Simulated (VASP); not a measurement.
# VClO (Pmmn) in VASP: a series of runs

VClO is run at these levels: PBEsol+U; tasks: single point.

Everything below comes from runs of VASP 6.6.1. Logs are shortened: lines on timing, memory, paths and dates and some standing lists are left out, and cuts for length are marked.

## (1) The cell of the first run

Symmetry: Pmmn, No. 59, orthorhombic system. Conventional cell: a = 3.300 Å, b = 3.780 Å, c = 7.910 Å, α = 90.00°, β = 90.00°, γ = 90.00°. V (site symmetry mm2) has 4 O at 1.97 to 2.08 Å and 2 Cl at 2.36 Å within 2.6 Å. Within 3.1 Å of Cl (site symmetry mm2) lie 2 V at 2.36 Å and 1 O at 2.96 Å. Within 2.7 Å of O (site symmetry mm2) lie 4 V at 1.97 to 2.08 Å and 4 O at 2.61 Å.

## (2) Single point, PBEsol+U, collinear spin, zero start

File INCAR:

```
SYSTEM = VClO
  ALGO = Normal
  EDIFF = 1E-7
  ENCUT = 520
  GGA = PS
  ISIF = 2
  ISMEAR = 0
  ISPIN = 2
  LASPH = .True.
  LCHARG = .True.
  LDAU = .True.
  LDAUJ = 0.7 0 0
  LDAUL = 2 -1 -1
  LDAUPRINT = 1
  LDAUTYPE = 1
  LDAUU = 4 0 0
  LELF = .True.
  LMAXMIX = 4
  LORBIT = 11
  LREAL = .False.
  LVHAR = .True.
  LWAVE = .False.
  MAGMOM = 0 0 0 0 0 0
  NBANDS = 39
  NELM = 150
  NUPDOWN = 0.0
  PREC = Accurate
  SIGMA = 0.05
```

File KPOINTS:

```
k-points
0
Gamma
  6 5 3
  0 0 0
```

File POSCAR:

```
VClO
1.0
    3.2999995500      0.0000000000      0.0000000000
    0.0000000000      3.7799994900      0.0000000000
    0.0000000000      0.0000000000      7.9099989300
V Cl O
2 2 2
Direct
    0.0000000000      0.5000000000      0.1148000000
    0.5000000000      0.0000000000      0.8852000000
    0.5000000000      0.5000000000      0.3279000000
    0.0000000000      0.0000000000      0.6721000000
    0.5000000000      0.5000000000      0.9542000000
    0.0000000000      0.0000000000      0.0458000000
```

Potentials or basis: VASP PAW PBE potentials, release 64 (V_sv, Cl, O).

Started as:

```sh
$ cat potpaw_PBE.64/V_sv/POTCAR potpaw_PBE.64/Cl/POTCAR potpaw_PBE.64/O/POTCAR > POTCAR
$ mpirun -np 1 vasp_std > vasp.out
```

OUTCAR:

```text
SYSTEM = VClO
   EDIFF = 1E-7
   ENCUT = 520
   GGA = PS
   ISIF = 2
   ISMEAR = 0
   ISPIN = 2
   LASPH = .True.
   LORBIT = 11
   LREAL = .False.
   NELM = 150
   NUPDOWN = 0.0
   PREC = Accurate

 ion  position               nearest neighbor table
   1  0.000  0.500  0.115-   6 1.97   6 1.97   5 2.08   5 2.08   3 2.36   3 2.36
   2  0.500  0.000  0.885-   5 1.97   5 1.97   6 2.08   6 2.08   4 2.36   4 2.36
   3  0.500  0.500  0.328-   1 2.36   1 2.36
   4  0.000  0.000  0.672-   2 2.36   2 2.36
   5  0.500  0.500  0.954-   2 1.97   2 1.97   1 2.08   1 2.08
   6  0.000  0.000  0.046-   1 1.97   1 1.97   2 2.08   2 2.08

  LATTYP: Found a simple orthorhombic cell.
 ALAT       =     3.2999995500
 B/A-ratio  =     1.1454545471
 C/A-ratio  =     2.3969696996

  Lattice vectors:

 A1 = (   3.2999995500,   0.0000000000,   0.0000000000)
 A2 = (   0.0000000000,   3.7799994900,   0.0000000000)
 A3 = (   0.0000000000,   0.0000000000,   7.9099989300)

Analysis of symmetry for initial positions (statically):
=====================================================================
 Subroutine PRICEL returns:
 Original cell was already a primitive cell.

 Routine SETGRP: Setting up the symmetry group for a
 simple orthorhombic supercell.

 Subroutine GETGRP returns: Found  8 space group operations
 (whereof  4 operations were pure point group operations)
 out of a pool of  8 trial point group operations.

The static configuration has the point symmetry C_2v.
 The point group associated with its full space group is D_2h.

Analysis of symmetry for dynamics (positions and initial velocities):
=====================================================================
 Subroutine PRICEL returns:
 Original cell was already a primitive cell.

 Routine SETGRP: Setting up the symmetry group for a
 simple orthorhombic supercell.

 Subroutine GETGRP returns: Found  8 space group operations
 (whereof  4 operations were pure point group operations)
 out of a pool of  8 trial point group operations.

The dynamic configuration has the point symmetry C_2v.
 The point group associated with its full space group is D_2h.

Analysis of structural, dynamic, and magnetic symmetry:
=====================================================================
 Subroutine PRICEL returns:
 Original cell was already a primitive cell.

 Routine SETGRP: Setting up the symmetry group for a
 simple orthorhombic supercell.

 Subroutine GETGRP returns: Found  8 space group operations
[... 220 lines left out ...]
  o =  0.5290  v =  0.0000  0.0000 -0.9978  0.0000  0.0668  0.0000  0.0000  0.0000  0.0000  0.0000      0.0000  0.0000  0.0000  0.0000  0.0000  0.0000  0.0000  0.0000  0.0000  0.0000

 number of electron      51.9999992 magnetization      -0.0000000

 Free energy of the ion-electron system (eV)
  ---------------------------------------------------
  ext. energy  EPLUGINS =         0.00000000
  ---------------------------------------------------
  free energy    TOTEN  =       -36.89405885 eV

  energy without entropy =      -36.87870502  energy(sigma->0) =      -36.88638194

 E-fermi :   4.8650     XC(G=0):  -9.9767

 val. band max:        4.8633915996   @ k =   0.3333   0.2000   0.3333
 cond. band min:       4.8653261512   @ k =   0.1667   0.0000   0.3333
 fundamental gap:      0.0019345516
 Fermi energy:         4.8649780214

 spin component 1

 k-point     1 :       0.0000    0.0000    0.0000
  band No.  band energies     occupation
      1     -60.7766      1.00000
      2     -60.7525      1.00000
      3     -34.9538      1.00000
      4     -34.8695      1.00000
      5     -34.6751      1.00000
      6     -34.5942      1.00000
[... 973 lines left out ...]
     37      12.2420      0.00000
     38      12.2420      0.00000
 Fermi energy:         4.8650323753

 spin component 2

 k-point     1 :       0.0000    0.0000    0.0000
  band No.  band energies     occupation
      1     -60.7765      1.00000
      2     -60.7524      1.00000
      3     -34.9537      1.00000
      4     -34.8694      1.00000
      5     -34.6749      1.00000
      6     -34.5942      1.00000
[... 973 lines left out ...]
     37      12.2420      0.00000
     38      12.2420      0.00000
 [bands above 38 left out]

------------------------ aborting loop because EDIFF is reached ----------------------------------------

  FORCE on cell =-STRESS in cart. coord.  units (eV):
  Direction    XX          YY          ZZ          XY          YZ          ZX
  --------------------------------------------------------------------------------------
  -------------------------------------------------------------------------------------
  Total       -1.4644969     -2.1993958      0.1781701      0.0000000      0.0000000      0.0000000
  in kB      -23.7802818    -35.7134593      2.8930989      0.0000000      0.0000000      0.0000000
  external PRESSURE =     -18.8668807 kB  Pullay stress =       0.0000000 kB

 VOLUME and BASIS-vectors are now :
 -----------------------------------------------------------------------------
  energy-cutoff  :      520.00
  volume of cell :       98.67
      direct lattice vectors                 reciprocal lattice vectors
     3.299999550  0.000000000  0.000000000     0.303030344  0.000000000  0.000000000
     0.000000000  3.779999490  0.000000000     0.000000000  0.264550300  0.000000000
     0.000000000  0.000000000  7.909998930     0.000000000  0.000000000  0.126422267

 POSITION                                       TOTAL-FORCE (eV/Angst)
 -----------------------------------------------------------------------------------
      0.00000      1.89000      0.90807         0.000000      0.000000     -0.476555
      1.65000      0.00000      7.00193         0.000000      0.000000      0.476555
      1.65000      1.89000      2.59369         0.000000      0.000000     -0.002448
      0.00000      0.00000      5.31631         0.000000      0.000000      0.002448
      1.65000      1.89000      7.54772         0.000000      0.000000     -1.115876
      0.00000      0.00000      0.36228         0.000000      0.000000      1.115876
 -----------------------------------------------------------------------------------
    total drift:                                0.000000      0.000000      0.000000

  FREE ENERGIE OF THE ION-ELECTRON SYSTEM (eV)
  ---------------------------------------------------
  free  energy   TOTEN  =       -36.8940588536 eV

  energy  without entropy=      -36.8787050240  energy(sigma->0) =      -36.88638194

 total charge

# of ion       s       p       d       tot
------------------------------------------
    1        2.232   6.225   2.886  11.343
    2        2.232   6.225   2.886  11.343
    3        1.593   3.512   0.000   5.105
    4        1.593   3.512   0.000   5.105
    5        1.555   3.489   0.000   5.044
    6        1.555   3.489   0.000   5.044
--------------------------------------------------
tot         10.761  26.452   5.772  42.984

 magnetization (x)

# of ion       s       p       d       tot
------------------------------------------
    1        0.000   0.000   0.000   0.000
    2        0.000   0.000   0.000   0.000
    3        0.000   0.000   0.000   0.000
    4        0.000   0.000   0.000   0.000
    5       -0.000  -0.000   0.000  -0.000
    6       -0.000  -0.000   0.000  -0.000
--------------------------------------------------
tot          0.000  -0.000   0.000   0.000
```

stdout:

```text
POSCAR found type information on POSCAR V ClO
 POSCAR found :  3 types and       6 ions
 scaLAPACK will be used
 -----------------------------------------------------------------------------
|                                                                             |
|                                                                             |
|     You enforced a specific xc type in the INCAR file but a different       |
|     I HOPE YOU KNOW WHAT YOU ARE DOING!                                     |
|                                                                             |
 -----------------------------------------------------------------------------

 LDA part: xc-table for (Slater+PW92), standard interpolation
 POSCAR, INCAR and KPOINTS ok, starting setup
 FFT: planning ... GRIDC
 FFT: planning ... GRID_SOFT
 FFT: planning ... GRID
 WAVECAR not read
 entering main loop
```

Run time: 2.8 min. Hardware: 1 thread of AMD EPYC 9R45 (Zen 5), shared host; peak memory 0.29 GiB.

Results:

```
Free energy                                           : -36.8941 eV
Pressure                                              : -1.9 GPa
Largest force                                         : 1.116 eV/Å
Net moment                                            : 0.00 μB per cell
Valence electrons inside the program's atomic spheres : V 11.34; Cl 5.11; O 5.04
```

Forces in eV/Å, atoms in the order of the input:
```
V    0.000  0.000 -0.477
V    0.000  0.000  0.477
Cl   0.000  0.000 -0.002
Cl   0.000  0.000  0.002
O    0.000  0.000 -1.116
O    0.000  0.000  1.116
```

Stress tensor (GPa, compression positive):
```
-2.38  0.00  0.00
 0.00 -3.57  0.00
 0.00  0.00  0.29
```

Eigenvalues of the final occupation matrices:
```tsv
site	spin	trace	eigenvalues
site 1 d	1	1.46	0.11 0.19 0.21 0.42 0.53
site 1 d	2	1.46	0.11 0.19 0.21 0.42 0.53
site 2 d	1	1.46	0.11 0.19 0.21 0.42 0.53
site 2 d	2	1.46	0.11 0.19 0.21 0.42 0.53
```

Caveat: the PAW data sets were made with another functional, which shifts forces and pressure a little; the total moment is fixed, so each spin has its own Fermi level.

## (3) Single point, PBEsol+U, collinear spin, ferromagnetic start

File INCAR:

```
SYSTEM = VClO
PREC     = Accurate       ! precision mode
ENCUT    = 520            ! plane-wave cutoff, eV
EDIFF    = 1E-7           ! SCF threshold, eV
ISMEAR   = 0              ! smearing method
SIGMA    = 0.05           ! smearing width, eV
LREAL    = .False.        ! projectors in reciprocal space
LASPH    = .True.         ! aspherical terms in the spheres
NELM     = 150            ! most SCF steps
ALGO     = Normal         ! electronic algorithm
ISIF     = 2              ! what is computed and relaxed
LWAVE    = .False.        ! write WAVECAR
LCHARG   = .True.         ! write CHGCAR
ISPIN    = 2              ! spin polarisation
MAGMOM   = 1.24 1.24 0.01 0.01 -0.01 -0.01 ! initial moments
LORBIT   = 11             ! projections on sites
NUPDOWN  = 3.0            ! fixed moment
LMAXMIX  = 4              ! l up to which the mixer works
LDAU     = .True.         ! DFT+U
LDAUTYPE = 1            
LDAUL    = 2 -1 -1        ! shell
LDAUU    = 4 0 0          ! U, eV
LDAUJ    = 0.7 0 0      
LDAUPRINT= 1            
GGA      = PS             ! functional
LELF     = .True.         ! ELF
LVHAR    = .True.       
NBANDS   = 39             ! bands
```

File KPOINTS:

```
regular mesh
0
Gamma
  6 5 3
  0 0 0
```

POSCAR is that of step 2.

Potentials or basis: VASP PAW PBE potentials, release 64 (V_sv, Cl, O).

Started as:

```sh
$ cat potpaw_PBE.64/V_sv/POTCAR potpaw_PBE.64/Cl/POTCAR potpaw_PBE.64/O/POTCAR > POTCAR
$ mpirun -np 1 vasp_std > vasp.out
```

OUTCAR:

```text
SYSTEM = VClO
   PREC = Accurate
   ENCUT = 520
   EDIFF = 1E-7
   ISMEAR = 0
   LREAL = .False.
   LASPH = .True.
   NELM = 150
   ISIF = 2
   ISPIN = 2
   LORBIT = 11
   NUPDOWN = 3.0
   GGA = PS

 ion  position               nearest neighbor table
   1  0.000  0.500  0.115-   6 1.97   6 1.97   5 2.08   5 2.08   3 2.36   3 2.36
   2  0.500  0.000  0.885-   5 1.97   5 1.97   6 2.08   6 2.08   4 2.36   4 2.36
   3  0.500  0.500  0.328-   1 2.36   1 2.36
   4  0.000  0.000  0.672-   2 2.36   2 2.36
   5  0.500  0.500  0.954-   2 1.97   2 1.97   1 2.08   1 2.08
   6  0.000  0.000  0.046-   1 1.97   1 1.97   2 2.08   2 2.08

  LATTYP: Found a simple orthorhombic cell.
 ALAT       =     3.2999995500
 B/A-ratio  =     1.1454545471
 C/A-ratio  =     2.3969696996

[... 2277 lines left out ...]
      0.00000      1.89000      0.90807         0.000000      0.000000      0.270171
      1.65000      0.00000      7.00193         0.000000      0.000000     -0.270171
      1.65000      1.89000      2.59369         0.000000      0.000000      0.059127
      0.00000      0.00000      5.31631         0.000000      0.000000     -0.059127
      1.65000      1.89000      7.54772         0.000000      0.000000     -0.143785
      0.00000      0.00000      0.36228         0.000000      0.000000      0.143785
 -----------------------------------------------------------------------------------
    total drift:                                0.000000      0.000000      0.000000

  FREE ENERGIE OF THE ION-ELECTRON SYSTEM (eV)
  ---------------------------------------------------
  free  energy   TOTEN  =       -39.8307187799 eV

  energy  without entropy=      -39.8231116403  energy(sigma->0) =      -39.82691521

 total charge

# of ion       s       p       d       tot
------------------------------------------
    1        2.229   6.226   2.910  11.365
    2        2.229   6.226   2.910  11.365
    3        1.592   3.528   0.000   5.120
    4        1.592   3.528   0.000   5.120
    5        1.554   3.506   0.000   5.060
    6        1.554   3.506   0.000   5.060
--------------------------------------------------
tot         10.750  26.521   5.819  43.091

 magnetization (x)

# of ion       s       p       d       tot
------------------------------------------
    1        0.013   0.011   1.390   1.414
    2        0.013   0.011   1.390   1.414
    3        0.000   0.004   0.000   0.004
    4        0.000   0.004   0.000   0.004
    5       -0.002  -0.004   0.000  -0.006
    6       -0.002  -0.004   0.000  -0.006
--------------------------------------------------
tot          0.024   0.021   2.780   2.826
```

OSZICAR:

```text
N       E                     dE             d eps       ncg     rms          rms(c)
DAV:   1     0.614669254751E+03    0.61467E+03   -0.27948E+04  3896   0.131E+03
DAV:   2     0.150365786917E+00   -0.61452E+03   -0.58449E+03  4098   0.410E+02
DAV:   3    -0.457093496805E+02   -0.45860E+02   -0.45192E+02  4405   0.119E+02
DAV:   4    -0.465108891354E+02   -0.80154E+00   -0.79951E+00  4386   0.163E+01
DAV:   5    -0.465233124798E+02   -0.12423E-01   -0.12419E-01  4547   0.204E+00    0.318E+01
DAV:   6    -0.395951772812E+02    0.69281E+01   -0.52269E+01  4409   0.512E+01    0.133E+01
DAV:   7    -0.390824912989E+02    0.51269E+00   -0.12463E+01  4106   0.297E+01    0.124E+01
DAV:   8    -0.397832409106E+02   -0.70075E+00   -0.45955E+00  4434   0.853E+00    0.544E+00
DAV:   9    -0.397935241604E+02   -0.10283E-01   -0.55386E-01  4457   0.502E+00    0.130E+00
DAV:  10    -0.398286050157E+02   -0.35081E-01   -0.70597E-02  4094   0.193E+00    0.766E-01
DAV:  11    -0.398291301267E+02   -0.52511E-03   -0.71173E-03  4526   0.570E-01    0.448E-01
DAV:  12    -0.398306401400E+02   -0.15100E-02   -0.26229E-03  4390   0.430E-01    0.199E-01
DAV:  13    -0.398306763260E+02   -0.36186E-04   -0.62607E-04  4556   0.167E-01    0.765E-02
DAV:  14    -0.398306899466E+02   -0.13621E-04   -0.84855E-05  4640   0.572E-02    0.398E-02
DAV:  15    -0.398307151748E+02   -0.25228E-04   -0.42857E-05  4235   0.403E-02    0.137E-02
DAV:  16    -0.398307183925E+02   -0.32177E-05   -0.63588E-06  4192   0.156E-02    0.797E-03
DAV:  17    -0.398307186912E+02   -0.29870E-06   -0.66921E-07  3786   0.533E-03    0.538E-03
DAV:  18    -0.398307187799E+02   -0.88693E-07   -0.37833E-07  3559   0.432E-03
   1 F= -.39830719E+02 E0= -.39826915E+02  d E =-.760714E-02  mag=     3.0000
```

stdout:

```text
POSCAR found type information on POSCAR V ClO
 POSCAR found :  3 types and       6 ions
 scaLAPACK will be used
 -----------------------------------------------------------------------------
|                                                                             |
|                                                                             |
|     You enforced a specific xc type in the INCAR file but a different       |
|     I HOPE YOU KNOW WHAT YOU ARE DOING!                                     |
|                                                                             |
 -----------------------------------------------------------------------------

 LDA part: xc-table for (Slater+PW92), standard interpolation
 POSCAR, INCAR and KPOINTS ok, starting setup
 FFT: planning ... GRIDC
 FFT: planning ... GRID_SOFT
 FFT: planning ... GRID
 WAVECAR not read
 entering main loop
```

Run time: 1.9 min. Hardware: 1 thread of AMD EPYC 9R45 (Zen 5), shared host; peak memory 0.29 GiB.

Results:

```yaml
Free_energy: -39.8307 eV
Pressure: 1.8 GPa
Largest_force: 0.270 eV/Å
Net_moment: 3.00 μB per cell
Site_moments: V +1.41; Cl +0.00; O -0.01 μB
Valence_electrons_inside_the_program's_atomic_spheres: V 11.37; Cl 5.12; O 5.06
```

Forces on the atoms (eV/Å):
```
V    0.000  0.000  0.270
V    0.000  0.000 -0.270
Cl   0.000  0.000  0.059
Cl   0.000  0.000 -0.059
O    0.000  0.000 -0.144
O    0.000  0.000  0.144
```

Stress tensor (GPa, compression positive):
```
3.06 0.00 0.00
0.00 0.27 0.00
0.00 0.00 2.00
```

Eigenvalues of the final occupation matrices:
```csv
site,spin,trace,eigenvalues
site 1 d,1,2.17,0.09 0.20 0.23 0.74 0.91
site 1 d,2,0.77,0.04 0.05 0.18 0.21 0.29
site 2 d,1,2.17,0.09 0.20 0.23 0.74 0.91
site 2 d,2,0.77,0.04 0.05 0.18 0.21 0.29
```

Caveat: the PAW data sets were made with another functional, which shifts forces and pressure a little; the total moment is fixed, so each spin has its own Fermi level and the state may be an excited one.

## (4) Single point, PBEsol+U, collinear spin, ferromagnetic start

File INCAR:

```
PREC = Accurate ; ENCUT = 520
EDIFF = 1E-6 ; ISMEAR = 0
SIGMA = 0.05 ; LREAL = F
LASPH = T ; NELM = 150
ALGO = Normal ; ISIF = 2
LWAVE = F ; LCHARG = F
ISPIN = 2 ; MAGMOM = 0.5 0.5 0 0 0 0
LORBIT = 11 ; NUPDOWN = 1.0
LMAXMIX = 4 ; LDAU = T
LDAUTYPE = 1 ; LDAUL = 2 -1 -1
LDAUU = 4 0 0 ; LDAUJ = 0.7 0 0
LDAUPRINT = 1 ; GGA = PS
NBANDS = 39
```

File KPOINTS:

```
regular mesh
0
Gamma
  6 5 3
```

POSCAR is that of step 3.

Started as:

```sh
$ cat potpaw_PBE.64/V_sv/POTCAR potpaw_PBE.64/Cl/POTCAR potpaw_PBE.64/O/POTCAR > POTCAR
$ mpirun -np 1 vasp_std > vasp.out
```

Wall time 1.7 min (1 thread of AMD EPYC 9R45 (Zen 5), shared host); peak memory 0.29 GiB.

It converged, with:

| Item | Value |
| --- | --- |
| Free energy | -39.2354 eV |
| Pressure | 1.6 GPa |
| Largest force | 0.544 eV/Å |
| Net moment | 1.00 μB per cell |
| Site moments | V +0.43; Cl +0.01; O +0.02 μB |
| Valence electrons inside the program's atomic spheres | V 11.37; Cl 5.12; O 5.06 |

Forces in eV/Å, atoms in the order of the input:
```
V    0.000  0.000 -0.174
V    0.000  0.000  0.174
Cl   0.000  0.000  0.031
Cl   0.000  0.000 -0.031
O    0.000  0.000 -0.544
O    0.000  0.000  0.544
```

Stress tensor (GPa, compression positive):
```
2.02 0.00 0.00
0.00 1.79 0.00
0.00 0.00 0.98
```

Eigenvalues of the final occupation matrices:
| site | spin | trace | eigenvalues |
| --- | --- | --- | --- |
| site 1 d | 1 | 1.68 | 0.07 0.18 0.23 0.29 0.91 |
| site 1 d | 2 | 1.26 | 0.04 0.06 0.19 0.23 0.74 |
| site 2 d | 1 | 1.68 | 0.07 0.18 0.23 0.29 0.91 |
| site 2 d | 2 | 1.26 | 0.04 0.06 0.19 0.23 0.74 |

Caveat: the PAW data sets were made with another functional, which shifts forces and pressure a little; the total moment is fixed, so each spin has its own Fermi level and the state may be an excited one.

## (5) Overview

```tsv
spin	fixed moment (μB)	pressure (GPa)	moment (μB)	largest force (eV/Å)
collinear, zero start	0.0	-1.9	0.00	1.12
collinear, ferromagnetic start	3.0	1.8	3.00	0.27
collinear, ferromagnetic start	1.0	1.6	1.00	0.54
```

Alike in all rows: task single point; level PBEsol+U; potentials or basis VASP PAW PBE potentials, release 64 (V_sv, Cl, O); V d U = 4.0 eV, J = 0.7 eV; cell as given; k mesh 6 × 5 × 3; cutoff (eV) 520; smearing gaussian 0.05 eV.

Caveats: the PAW data sets were made with another functional, which shifts forces and pressure a little; the total moment is fixed, so each spin has its own Fermi level and the state may be an excited one (at least some runs); the total moment is fixed, so each spin has its own Fermi level (at least some runs).

Total energies depend on the potentials used, so only differences within one code and one set of settings carry meaning.
